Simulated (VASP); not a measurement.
# Co2Si with LDA: from relaxation to properties, part 7 of 8

Aim: relax Co2Si, then compute properties on the relaxed cell. The start is a cell from a database of measured crystal structures.

VASP 6.6.1; LDA, spin-polarised from a ferromagnetic start; plane waves and PAW (Co, Si).

So far. Step 11 (Volume scan with LDA, volume scale 1.02): The pressure falls from 0.33 to -5.02 GPa, so it vanishes between these two volumes.

**12. Volume scan with LDA, volume scale 1.04**

INCAR

```
SYSTEM = Co2Si
PREC = Accurate
ENCUT = 400
EDIFF = 1E-06
NELM = 100
ISMEAR = 1
SIGMA = 0.2
LREAL = .FALSE.
ALGO = Normal
GGA = CA
NBANDS = 72
ISPIN = 2
MAGMOM = 2 2 2 2 2 2 2 2 0 0 0 0
LASPH = .TRUE.
LMAXMIX = 4
LORBIT = 11
LWAVE = .FALSE.
LCHARG = .FALSE.
KPAR = 8
ISIF = 2
```

POSCAR

```
Co2Si
1.0
    4.8212181500      0.0000000000      0.0000000000
    0.0000000000      3.6818354081      0.0000000000
    0.0000000000      0.0000000000      6.9992754308
Co Si
8 4
Direct
    0.9612816497      0.7500000000      0.2190710225
    0.0387183503      0.2500000000      0.7809289775
    0.5387183503      0.2500000000      0.7190710225
    0.4612816497      0.7500000000      0.2809289775
    0.8269580259      0.7500000000      0.5652619719
    0.1730419741      0.2500000000      0.4347380281
    0.6730419741      0.2500000000      0.0652619719
    0.3269580259      0.7500000000      0.9347380281
    0.3003515370      0.7500000000      0.6051071755
    0.6996484630      0.2500000000      0.3948928245
    0.1996484630      0.2500000000      0.1051071755
    0.8003515370      0.7500000000      0.8948928245
```

KPOINTS

```
Automatic mesh
0
Gamma
6 7 4
0 0 0
```

PAW data sets: Co and Si (LDA family, release 64).

Run with:

```console
$ mpirun -np 8 vasp_std
```

Log:

```text
[... set-up lines as in an earlier step ...]
 entering main loop
       N       E                     dE             d eps       ncg     rms          rms(c)
DAV:   1     0.618706817944E+03    0.61871E+03   -0.29218E+04 13824   0.126E+03
DAV:   2    -0.369632376664E+02   -0.65567E+03   -0.60643E+03 13824   0.313E+02
DAV:   3    -0.103674722809E+03   -0.66711E+02   -0.58154E+02 14744   0.120E+02
DAV:   4    -0.106245918416E+03   -0.25712E+01   -0.25429E+01 16192   0.254E+01
[...]
DAV:  22    -0.959986948781E+02   -0.51142E-05   -0.46109E-05 19144   0.544E-02    0.512E-03
DAV:  23    -0.959986964323E+02   -0.15542E-05   -0.14442E-05 17760   0.241E-02    0.350E-03
DAV:  24    -0.959986966454E+02   -0.21306E-06   -0.12502E-06  8088   0.653E-03
   1 F= -.95998697E+02 E0= -.95996149E+02  d E =-.764179E-02  mag=     0.5984
```

Elapsed: 79 s, on 8 MPI ranks of AMD EPYC 9R45, shared host; peak memory 3.7 GiB.

OUTCAR, selected parts (step 12):

```text
  Total       -7.2304744     -7.9489337     -7.5957610      0.0000000      0.0000000      0.0000000
  in kB      -93.2401871   -102.5050399    -97.9507206      0.0000000      0.0000000      0.0000000
  external PRESSURE =     -97.8986492 kB  Pullay stress =       0.0000000 kB

 POSITION                                       TOTAL-FORCE (eV/Angst)
 -----------------------------------------------------------------------------------
      4.63455      2.76138      1.53334         0.025665      0.000000     -0.058410
      0.18667      0.92046      5.46594        -0.025665      0.000000      0.058410
      2.59728      0.92046      5.03298        -0.025665      0.000000     -0.058410
      2.22394      2.76138      1.96630         0.025665     -0.000000      0.058410
      3.98695      2.76138      3.95642         0.011555     -0.000000     -0.008282
      0.83427      0.92046      3.04285        -0.011555     -0.000000      0.008282
      3.24488      0.92046      0.45679        -0.011555     -0.000000     -0.008282
      1.57634      2.76138      6.54249         0.011555     -0.000000      0.008282
      1.44806      2.76138      4.23531        -0.050875     -0.000000      0.006601
      3.37316      0.92046      2.76396         0.050875     -0.000000     -0.006601
      0.96255      0.92046      0.73567         0.050875     -0.000000      0.006601
      3.85867      2.76138      6.26360        -0.050875      0.000000     -0.006601
 -----------------------------------------------------------------------------------
    total drift:                                0.000000      0.000000     -0.000000

  FREE ENERGIE OF THE ION-ELECTRON SYSTEM (eV)
  ---------------------------------------------------
  free  energy   TOTEN  =       -95.9986966454 eV

  energy  without entropy=      -95.9910548555  energy(sigma->0) =      -95.99614938

 magnetization (x)
# of ion       s       p       d       tot
------------------------------------------
    1       -0.000  -0.001   0.101   0.100
    2       -0.000  -0.001   0.101   0.100
    3       -0.000  -0.001   0.101   0.100
    4       -0.000  -0.001   0.101   0.100
    5       -0.001  -0.002   0.062   0.059
    6       -0.001  -0.002   0.062   0.059
    7       -0.001  -0.002   0.062   0.059
    8       -0.001  -0.002   0.062   0.059
    9       -0.001  -0.003   0.000  -0.004
   10       -0.001  -0.003   0.000  -0.004
   11       -0.001  -0.003   0.000  -0.004
   12       -0.001  -0.003   0.000  -0.004
--------------------------------------------------
tot         -0.006  -0.027   0.653   0.619

[... 1 part as in an earlier step ...]

[... 2 further parts left out ...]
[key lines of the parts left out:]
E-fermi :  11.8129
```

Spin moment in the PAW sphere by atom:

```
atom  spin moment in the PAW sphere (μB)
 Co1                               0.100
 Co2                               0.100
 Co3                               0.100
 Co4                               0.100
 Co5                               0.059
 Co6                               0.059
 Co7                               0.059
 Co8                               0.059
 Si9                              -0.004
Si10                              -0.004
Si11                              -0.004
Si12                              -0.004
```

The pressure falls from -5.02 to -9.79 GPa.

The run ends at a pressure of -9.79 GPa, with forces up to 0.064 eV/Å.

**13. Volume scan with LDA, volume scale 1.06**

A prediction first. A parabola through the 6 pressures of evenly scaled cells so far, P = 0.31 -283.4 t +671 t² GPa with t = ln(V/V₁) and V₁ the volume at scale 1, gives -13.93 GPa at t = +0.0583.

INCAR is that of step 12.

Edit POSCAR of step 12 so:

```diff
@@ -2,5 +2,5 @@
 1.0
-    4.8212181500      0.0000000000      0.0000000000
-    0.0000000000      3.6818354081      0.0000000000
-    0.0000000000      0.0000000000      6.9992754308
+    4.8519273738      0.0000000000      0.0000000000
+    0.0000000000      3.7052872213      0.0000000000
+    0.0000000000      0.0000000000      7.0438580050
 Co Si
```

KPOINTS is that of step 12.

Run with:

```console
$ mpirun -np 8 vasp_std
```

Log:

```text
[... set-up lines as in an earlier step ...]
 entering main loop
       N       E                     dE             d eps       ncg     rms          rms(c)
DAV:   1     0.614114247466E+03    0.61411E+03   -0.29299E+04 13824   0.126E+03
DAV:   2    -0.379816626562E+02   -0.65210E+03   -0.60341E+03 13824   0.312E+02
DAV:   3    -0.103627769569E+03   -0.65646E+02   -0.57205E+02 14752   0.119E+02
DAV:   4    -0.106135780664E+03   -0.25080E+01   -0.24805E+01 16208   0.249E+01
[...]
DAV:  21    -0.958273583166E+02   -0.41571E-05   -0.10677E-05 14752   0.332E-02    0.608E-03
DAV:  22    -0.958273594937E+02   -0.11771E-05   -0.10286E-05 15136   0.229E-02    0.261E-03
DAV:  23    -0.958273596781E+02   -0.18431E-06   -0.20893E-06  9568   0.918E-03
   1 F= -.95827360E+02 E0= -.95827071E+02  d E =-.865030E-03  mag=     0.8694
```

The job ended after 87 s (8 MPI ranks; peak memory 3.8 GiB).

Parts of OUTCAR (step 13):

```text
  Total      -10.5682973    -11.6349899    -11.1252300     -0.0000000      0.0000000      0.0000000
  in kB     -133.7115247   -147.2074641   -140.7579130     -0.0000000      0.0000000      0.0000000
  external PRESSURE =    -140.5589673 kB  Pullay stress =       0.0000000 kB

 POSITION                                       TOTAL-FORCE (eV/Angst)
 -----------------------------------------------------------------------------------
      4.66407      2.77897      1.54311         0.038664     -0.000000     -0.085869
      0.18786      0.92632      5.50075        -0.038664     -0.000000      0.085869
      2.61382      0.92632      5.06503        -0.038664     -0.000000     -0.085869
      2.23811      2.77897      1.97882         0.038664     -0.000000      0.085869
      4.01234      2.77897      3.98163         0.016456     -0.000000     -0.011818
      0.83959      0.92632      3.06223        -0.016456      0.000000      0.011818
      3.26555      0.92632      0.45970        -0.016456     -0.000000     -0.011818
      1.58638      2.77897      6.58416         0.016456     -0.000000      0.011818
      1.45728      2.77897      4.26229        -0.077528      0.000000      0.009807
      3.39464      0.92632      2.78157         0.077528     -0.000000     -0.009807
      0.96868      0.92632      0.74036         0.077528      0.000000      0.009807
      3.88325      2.77897      6.30350        -0.077528     -0.000000     -0.009807
 -----------------------------------------------------------------------------------
    total drift:                                0.000000      0.000000      0.000000

  FREE ENERGIE OF THE ION-ELECTRON SYSTEM (eV)
  ---------------------------------------------------
  free  energy   TOTEN  =       -95.8273596781 eV

  energy  without entropy=      -95.8264946479  energy(sigma->0) =      -95.82707133

 magnetization (x)
# of ion       s       p       d       tot
------------------------------------------
    1       -0.000  -0.002   0.148   0.146
    2       -0.000  -0.002   0.148   0.146
    3       -0.000  -0.002   0.148   0.146
    4       -0.000  -0.002   0.148   0.146
    5       -0.001  -0.003   0.090   0.086
    6       -0.001  -0.003   0.090   0.086
    7       -0.001  -0.003   0.090   0.086
    8       -0.001  -0.003   0.090   0.086
    9       -0.001  -0.005   0.000  -0.006
   10       -0.001  -0.005   0.000  -0.006
   11       -0.001  -0.005   0.000  -0.006
   12       -0.001  -0.005   0.000  -0.006
--------------------------------------------------
tot         -0.009  -0.039   0.951   0.902

[... 1 part as in an earlier step ...]

[... 2 further parts left out ...]
[key lines of the parts left out:]
E-fermi :  11.5114
```

The pressure falls from -9.79 to -14.06 GPa. The parabola predicted -13.93 GPa, +0.13 GPa off.

**14. The series together**

Times are for 8 MPI ranks of AMD EPYC 9R45, shared host. The runs compared:

```
no.  volume scale  energy above the lowest point (meV/atom)  pressure (GPa)  time  memory (GiB)
  1          0.94                                     38.68           20.44  75 s           3.5
  2          0.96                                      17.3           12.98  79 s           3.6
  3          0.98                                      4.71           6.299  78 s           3.6
  4             1                                         0          0.3289  85 s           3.7
  5          1.02                                      2.33          -5.018  92 s           3.7
  6          1.04                                     10.82          -9.790  79 s           3.7
  7          1.06                                     24.91          -14.06  87 s           3.8
```

**15. Fit for LDA**

This step: Birch-Murnaghan fit, LDA; plane waves and PAW (VASP 6.6.1).

No new run; the numbers come from the runs before.

This step gave:

| Quantity | Value |
| --- | --- |
| pressure derivative of the bulk modulus | 4.807 |
| r.m.s. error of the fit | 1.31e-5 eV/atom |
| minimum inside the sampled range | yes |
| bulk modulus | 277.2 GPa |
| equilibrium volume of the fit | 9.986 Å³/atom |

The energy above the fitted minimum by volume:

```
volume (Å³/atom)  energy above the fitted minimum (eV/atom)
           9.358                                     0.0387
           9.557                                     0.0174
           9.756                                    0.00478
           9.955                                     7.1e-5
          10.155                                    0.00240
          10.354                                     0.0109
          10.553                                     0.0250
```

The fitted volume lies +0.31 % from the relaxed one. At a finite cutoff and mesh the minimum of the energy and the zero of the stress don't quite coincide, and the relaxation stops at a threshold. The atoms bear forces along the scan, since they were held; freeing them would lower the modulus. The moment of the cell changes from 0.00 to 0.87 μB along the scan, so one smooth curve joins unlike magnetic states and the fitted constants suffer.

(Part 7 of 8 ends here.)

[Lines on the potential files, build, host, timing and source positions are cut from VASP's logs without a mark.]

[Logs are printed without paths, hosts, clocks, repeated set-up lines and the standing remarks that a program may print on its own settings, such as how far it seeks lower states.]

[Hosts, paths, dates, database ids (printed as entryN), source tags and the programs' standing remarks are cut or masked in the printed files.]

[A measured line is paired with the nearest computed mode of its activity, which favours agreement.]

[In band tables of VASP the shares of atoms and orbitals are scaled to a sum of 1 inside the atoms' spheres.]
